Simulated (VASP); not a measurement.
# CdCu3 (Pm-3m) in VASP: a series of runs, part 2 of 3

VASP 6.6.1.

## (5) Relaxation of cell and atoms, PBEsol+D3(BJ)

This run uses another cell than the first one, of 14.00 Å³/atom.

Input file INCAR:

```
ALGO = Normal
EDIFF = 1E-7
EDIFFG = -0.01
ENCUT = 600
GGA = PS
IBRION = 2
ISIF = 3
ISMEAR = -1
IVDW = 12
LASPH = T
LCHARG = F
LREAL = F
LWAVE = F
NELM = 60
NSW = 80
PREC = Accurate
SIGMA = 0.15
```

Input file KPOINTS:

```
k-points
0
Gamma
  6 6 6
```

Input file POSCAR:

```
CdCu3
1.0
    3.8257010000      0.0000000000      0.0000000000
    0.0000000000      3.8257010000      0.0000000000
    0.0000000000      0.0000000000      3.8257010000
Cd Cu
1 3
Direct
    0.0000000000      0.0000000000      0.0000000000
    0.0000000000      0.5000000000      0.5000000000
    0.5000000000      0.0000000000      0.5000000000
    0.5000000000      0.5000000000      0.0000000000
```

Command:

```
> cat potpaw_PBE.64/Cd/POTCAR potpaw_PBE.64/Cu/POTCAR > POTCAR
> mpirun -np 1 vasp_std > vasp.out
```

Wall time 2.6 min (1 thread of Intel Xeon 8259CL, shared host); peak memory 0.21 GiB.

Results (log left out):

| Quantity | Value |
| --- | --- |
| Free energy | -15.9705 eV |
| Relaxed volume | 12.80 Å³/atom |
| Relaxed cell | a = 3.713 Å, b = 3.713 Å, c = 3.713 Å, α = 90.00°, β = 90.00°, γ = 90.00° |
| Space group after relaxing (to 0.1 Å) | Pm-3m (No. 221) |
| Energy gained by relaxing | 44.7 meV/atom |
| Ionic steps | 3 |
| Pressure after relaxing | 0.0 GPa |
| Band gap on the k mesh | zero (an odd number of electrons rules out a gap without spin polarisation) |
| Dispersion energy per atom | -0.534 eV |

Step by step:
| step | energy change (eV) | largest force (eV/Å) | pressure (GPa) | volume (Å³) |
| --- | --- | --- | --- | --- |
| 1 | 0.0000 | 0.0000 | -10.82 | 55.99 |
| 2 | -0.1147 | 0.0000 | 8.68 | 48.68 |
| 3 | -0.1789 | 0.0000 | -0.03 | 51.19 |

Final structure:
```cif
data_structure
_symmetry_space_group_name_H-M 'P 1'
_symmetry_Int_Tables_number 1
_cell_length_a 3.7130
_cell_length_b 3.7130
_cell_length_c 3.7130
_cell_angle_alpha 90.000
_cell_angle_beta 90.000
_cell_angle_gamma 90.000
_cell_volume 51.19
loop_
_atom_site_label
_atom_site_type_symbol
_atom_site_fract_x
_atom_site_fract_y
_atom_site_fract_z
_atom_site_occupancy
Cd1 Cd 0.00000 0.00000 0.00000 1
Cu1 Cu 0.00000 0.50000 0.50000 1
Cu2 Cu 0.50000 0.00000 0.50000 1
Cu3 Cu 0.50000 0.50000 0.00000 1
```

Levels at points of the mesh, in eV from the Fermi level:
```csv
k point,band 18,band 19,band 20,band 21,band 22,band 23,band 24,band 25,band 26,band 27
"(0.00, 0.00, 0.00)",-2.10,-1.89,-1.89,-1.89,0.53,0.53,0.53,5.96,5.96,6.05
"(0.50, 0.00, 0.00)",-2.71,-2.68,-2.65,-2.29,-1.89,4.99,4.99,5.31,5.31,7.03
"(0.50, 0.50, 0.00)",-2.83,-2.65,-2.54,-1.61,-1.45,-0.96,-0.96,8.49,8.60,8.69
"(0.50, 0.50, 0.50)",-2.04,-2.04,-2.04,-1.99,-1.99,-1.99,-1.38,2.50,2.71,2.71
```

Caveat: the PAW data sets were made with another functional, which shifts forces and pressure a little.

## (6) Relaxation of cell and atoms, LDA

This run uses another cell than the first one, of 14.00 Å³/atom.

Input file INCAR:

```
SYSTEM = CdCu3
ALGO = Normal
EDIFF = 1E-7
EDIFFG = -0.01
ENCUT = 600
GGA = CA
IBRION = 2
ISIF = 3
ISMEAR = -1
LASPH = .True.
LCHARG = .False.
LREAL = .False.
LWAVE = .False.
NELM = 100
NSW = 80
PREC = Accurate
SIGMA = 0.15
```

Input file KPOINTS:

```
k-points
0
Gamma
  6 6 6
  0 0 0
```

POSCAR is that of step 5.

Potentials or basis: VASP PAW LDA potentials, release 64 (Cd, Cu).

Command:

```
> cat potpaw_LDA.64/Cd/POTCAR potpaw_LDA.64/Cu/POTCAR > POTCAR
> mpirun -np 1 vasp_std > vasp.out
```

OUTCAR:

```text
SYSTEM = CdCu3
   EDIFF = 1E-7
   EDIFFG = -0.01
   ENCUT = 600
   GGA = CA
   IBRION = 2
   ISIF = 3
   ISMEAR = -1
   LASPH = .True.
   LREAL = .False.
   NELM = 100
   NSW = 80
   PREC = Accurate

 ion  position               nearest neighbor table
   1  0.000  0.000  0.000-   2 2.71   3 2.71   4 2.71   2 2.71   3 2.71   2 2.71   4 2.71   2 2.71
                             3 2.71   4 2.71   3 2.71   4 2.71
   2  0.000  0.500  0.500-   1 2.71   3 2.71   4 2.71   1 2.71   4 2.71   1 2.71   3 2.71   1 2.71
                             3 2.71   4 2.71   4 2.71   3 2.71
   3  0.500  0.000  0.500-   1 2.71   2 2.71   4 2.71   1 2.71   4 2.71   2 2.71   4 2.71   4 2.71
                             1 2.71   2 2.71   1 2.71   2 2.71
   4  0.500  0.500  0.000-   1 2.71   2 2.71   3 2.71   2 2.71   3 2.71   1 2.71   3 2.71   3 2.71
                             1 2.71   2 2.71   2 2.71   1 2.71

  LATTYP: Found a simple cubic cell.
 ALAT       =     3.8257010000

  Lattice vectors:

 A1 = (   3.8257010000,   0.0000000000,   0.0000000000)
 A2 = (   0.0000000000,   3.8257010000,   0.0000000000)
 A3 = (   0.0000000000,   0.0000000000,   3.8257010000)

Analysis of symmetry for initial positions (statically):
=====================================================================
 Subroutine PRICEL returns:
 Original cell was already a primitive cell.

 Routine SETGRP: Setting up the symmetry group for a
 simple cubic supercell.

 Subroutine GETGRP returns: Found 48 space group operations
 (whereof 48 operations were pure point group operations)
 out of a pool of 48 trial point group operations.

The static configuration has the point symmetry O_h .

Analysis of symmetry for dynamics (positions and initial velocities):
=====================================================================
 Subroutine PRICEL returns:
 Original cell was already a primitive cell.

 Routine SETGRP: Setting up the symmetry group for a
 simple cubic supercell.

 Subroutine GETGRP returns: Found 48 space group operations
 (whereof 48 operations were pure point group operations)
 out of a pool of 48 trial point group operations.

The dynamic configuration has the point symmetry O_h .

 Subroutine INISYM returns: Found 48 space group operations
 (whereof 48 operations are pure point group operations),
 and found     1 'primitive' translations

----------------------------------------------------------------------------------------

                                     Primitive cell

  volume of cell :      55.9929

  direct lattice vectors                    reciprocal lattice vectors
     3.825701000  0.000000000  0.000000000     0.261390004  0.000000000  0.000000000
     0.000000000  3.825701000  0.000000000     0.000000000  0.261390004  0.000000000
     0.000000000  0.000000000  3.825701000     0.000000000  0.000000000  0.261390004

  length of vectors
     3.825701000  3.825701000  3.825701000     0.261390004  0.261390004  0.261390004

  position of ions in fractional coordinates (direct lattice)
     0.000000000  0.000000000  0.000000000
     0.000000000  0.500000000  0.500000000
     0.500000000  0.000000000  0.500000000
     0.500000000  0.500000000  0.000000000

  ion indices of the primitive-cell ions
   primitive index   ion index
                 1           1
                 2           2
                 3           3
                 4           4

----------------------------------------------------------------------------------------

 KPOINTS: k-points

Automatic generation of k-mesh.
 Grid dimensions read from file:
 generate k-points for:    6    6    6

 Generating k-lattice:

  Cartesian coordinates                     Fractional coordinates (reciprocal lattice)
     0.043565001  0.000000000  0.000000000     0.166666667  0.000000000  0.000000000
     0.000000000  0.043565001  0.000000000     0.000000000  0.166666667  0.000000000
     0.000000000  0.000000000  0.043565001     0.000000000  0.000000000  0.166666667

  Length of vectors
     0.043565001  0.043565001  0.043565001

  Shift w.r.t. Gamma in fractional coordinates (k-lattice)
     0.000000000  0.000000000  0.000000000

 Subroutine IBZKPT returns following result:
 ===========================================

 Found     20 irreducible k-points:

 Following reciprocal coordinates:
            Coordinates               Weight
  0.000000  0.000000  0.000000      1.000000
  0.166667  0.000000  0.000000      6.000000
  0.333333  0.000000  0.000000      6.000000
  0.500000  0.000000  0.000000      3.000000
  0.166667  0.166667  0.000000     12.000000
  0.333333  0.166667  0.000000     24.000000
[... 12 lines left out ...]
  0.500000  0.500000  0.333333      6.000000
  0.500000  0.500000  0.500000      1.000000
   k-points           NKPTS =     20   k-points in BZ     NKDIM =     20   number of bands    NBANDS=     27
   number of dos      NEDOS =    301   number of ions     NIONS =      4
   total plane-waves  NPLWV =  32768
   dimension x,y,z NGX =    32 NGY =   32 NGZ =   32
   dimension x,y,z NGXF=    64 NGYF=   64 NGZF=   64
   ions per type =               1   3
   NGX,Y,Z   is equivalent  to a cutoff of  13.91, 13.91, 13.91 a.u.
   NGXF,Y,Z  is equivalent  to a cutoff of  27.81, 27.81, 27.81 a.u.
 SYSTEM =  CdCu3
   PREC   = accura    normal or accurate (medium, high low for compatibility)
   ISTART =      0    job   : 0-new  1-cont  2-samecut
   ICHARG =      2    charge: 1-file 2-atom 10-const
   ISPIN  =      1    spin polarized calculation?
   LNONCOLLINEAR =      F non collinear calculations
   LSORBIT =      F    spin-orbit coupling
   LASPH  =      T    aspherical Exc in radial PAW
   ENCUT  =  600.0 eV  44.10 Ry    6.64 a.u.   7.64  7.64  7.64*2*pi/ulx,y,z
   NELM   =    100;   NELMIN=  2; NELMDL= -5     # of ELM steps
   EDIFF  = 0.1E-06   stopping-criterion for ELM
   LREAL  =      F    real-space projection
   EDIFFG = -.1E-01   stopping-criterion for IOM
   NSW    =     80    number of steps for IOM
   IBRION =      2    ionic relax: 0-MD 1-quasi-New 2-CG
   NFREE  =      1    steps in history (QN), initial steepest desc. (CG)
   ISIF   =      3    stress and relaxation
   ISYM   =      2    0-nonsym 1-usesym 2-fastsym
   POTIM  = 0.5000    time-step for ionic-motion
   TEBEG  =    0.0;   TEEND  =   0.0 temperature during run
   PSTRESS=    0.0 pullay stress
   NELECT =      45.0000    total number of electrons
   NUPDOWN=      -1.0000    fix difference up-down
   EMIN   =  10.00;   EMAX   =-10.00  energy-range for DOS
   EFERMI =   0.00;   METHOD = LEGACY
   ISMEAR =    -1;   SIGMA  =   0.15  broadening in eV -4-tet -1-fermi 0-gaus
   EFERMI_NEDOS =   21; number of points for ismear=-14 and -15
   IALGO  =     38    algorithm
   IMIX   =      4    mixing-type and parameters
     AMIX     =   0.40;   BMIX     =  1.00
     AMIX_MAG =   1.60;   BMIX_MAG =  1.00
  volume/ion in A,a.u.               =      14.00        94.46
  Fermi-wavevector in a.u.,A,eV,Ry     =   1.522070  2.876295 31.520580  2.316697
  Thomas-Fermi vector in A             =   2.630699
   LORBIT       =      0    0 simple, 1 ext, 2 COOP (PROOUT), +10 PAW based schemes
   GGA     = CA    functional components
   LHFCALC =     F    Hartree Fock is set to
   AEXX    =    0.0000 exact exchange contribution
   IVDW    =     0    specifies the selected vdW correction
   LEPSILON=     F    determine dielectric tensor
   LRPA    =     F    only Hartree local field effects (RPA)
 conjugate gradient relaxation of ions
 non-spin polarized calculation
  energy-cutoff  :      600.00
  volume of cell :       55.99
 maximum number of plane-waves:      1890
 NGX is ok and might be reduce to    32
   NGX = 15   NGY = 15   NGZ = 15

--------------------------------------- Ionic step        1  -------------------------------------------

 number of electron      44.9999969 magnetization

 Free energy of the ion-electron system (eV)
  ---------------------------------------------------
  ext. energy  EPLUGINS =         0.00000000
  ---------------------------------------------------
  free energy    TOTEN  =       -15.24394284 eV

  energy without entropy =      -15.14278173  energy(sigma->0) =      -15.19336228

------------------------ aborting loop because EDIFF is reached ----------------------------------------

  FORCE on cell =-STRESS in cart. coord.  units (eV):
  Direction    XX          YY          ZZ          XY          YZ          ZX
  --------------------------------------------------------------------------------------
  -------------------------------------------------------------------------------------
  Total       -3.4730631     -3.4730631     -3.4730631     -0.0000000     -0.0000000      0.0000000
  in kB      -99.3779837    -99.3779837    -99.3779837     -0.0000000     -0.0000000      0.0000000
  external PRESSURE =     -99.3779837 kB  Pullay stress =       0.0000000 kB
[... 61 lines left out ...]
  energy  without entropy=      -15.2585488582  energy(sigma->0) =      -15.30010534

--------------------------------------- Ionic step        3  -------------------------------------------

 number of electron      45.0000046 magnetization

 Free energy of the ion-electron system (eV)
  ---------------------------------------------------
  ext. energy  EPLUGINS =         0.00000000
  ---------------------------------------------------
  free energy    TOTEN  =       -15.39405303 eV

  energy without entropy =      -15.30414965  energy(sigma->0) =      -15.34910134

 E-fermi :   6.6496     XC(G=0): -13.0725

 val. band max:        6.4651583428   @ k =   0.5000   0.3333   0.3333
 cond. band min:       6.6910427723   @ k =   0.5000   0.3333   0.3333
 fundamental gap:      0.2258844296
 Fermi energy:         6.6496260307

 k-point     1 :       0.0000    0.0000    0.0000
  band No.  band energies     occupation
      1      -3.3436      2.00000
      2      -2.8795      2.00000
      3      -2.8795      2.00000
      4      -2.4980      2.00000
      5      -2.4980      2.00000
      6      -2.4980      2.00000
[... 620 lines left out ...]
  FREE ENERGIE OF THE ION-ELECTRON SYSTEM (eV)
  ---------------------------------------------------
  free  energy   TOTEN  =       -15.3940530339 eV

  energy  without entropy=      -15.3041496491  energy(sigma->0) =      -15.34910134

 reached required accuracy - stopping structural energy minimisation
```

OSZICAR:

```text
N       E                     dE             d eps       ncg     rms          rms(c)
DAV:   1     0.405171703403E+03    0.40517E+03   -0.23692E+04  1128   0.301E+03
DAV:   2     0.191750304750E+02   -0.38600E+03   -0.37200E+03  1080   0.474E+02
DAV:   3    -0.169499965219E+02   -0.36125E+02   -0.34732E+02  1236   0.198E+02
[... 35 lines left out ...]
DAV:   7    -0.153940558923E+02   -0.72775E-05   -0.16698E-04  1487   0.195E-01    0.234E-02
DAV:   8    -0.153940532308E+02    0.26614E-05   -0.23984E-05  1620   0.646E-02    0.785E-03
DAV:   9    -0.153940531762E+02    0.54601E-07   -0.42354E-06  1450   0.307E-02    0.610E-03
DAV:  10    -0.153940530459E+02    0.13030E-06   -0.30414E-07   929   0.116E-02    0.235E-03
DAV:  11    -0.153940530339E+02    0.11965E-07   -0.99456E-08   676   0.395E-03
   3 F= -.15394053E+02 E0= -.15349101E+02  d E =-.150110E+00
```

Wall time 2.1 min (1 thread of Intel Xeon 8259CL, shared host); peak memory 0.18 GiB.

Results:

```
Free energy                           : -15.3941 eV
Relaxed volume                        : 12.89 Å³/atom
Relaxed cell                          : a = 3.722 Å, b = 3.722 Å, c = 3.722 Å, α = 90.00°, β = 90.00°, γ = 90.00°
Space group after relaxing (to 0.1 Å) : Pm-3m (No. 221)
Energy gained by relaxing             : 37.5 meV/atom
Ionic steps                           : 3
Pressure after relaxing               : 0.0 GPa
Band gap on the k mesh                : zero (an odd number of electrons rules out a gap without spin polarisation)
```

Step by step:
```csv
step,energy change (eV),largest force (eV/Å),pressure (GPa),volume (Å³)
1,0.0000,0.0000,-9.94,55.99
2,-0.0977,0.0000,7.66,49.25
3,-0.1501,0.0000,-0.04,51.56
```

Final structure:
```xyz
4
Lattice="3.7220 0.0000 0.0000 0.0000 3.7220 0.0000 0.0000 0.0000 3.7220" Properties=species:S:1:pos:R:3 pbc="T T T"
Cd    0.0000    0.0000    0.0000
Cu    0.0000    1.8610    1.8610
Cu    1.8610    0.0000    1.8610
Cu    1.8610    1.8610    0.0000
```

Levels at points of the mesh, in eV from the Fermi level:
```tsv
k point	band 18	band 19	band 20	band 21	band 22	band 23	band 24	band 25	band 26	band 27
(0.00, 0.00, 0.00)	-2.14	-1.94	-1.94	-1.94	0.56	0.56	0.56	5.91	5.91	5.99
(0.50, 0.00, 0.00)	-2.74	-2.72	-2.69	-2.33	-1.94	4.96	4.96	5.30	5.30	6.91
(0.50, 0.50, 0.00)	-2.87	-2.69	-2.58	-1.62	-1.47	-0.99	-0.99	8.47	8.55	8.66
(0.50, 0.50, 0.50)	-2.09	-2.09	-2.09	-1.93	-1.93	-1.93	-1.30	2.42	2.65	2.65
```

[end of part 2 of 3]
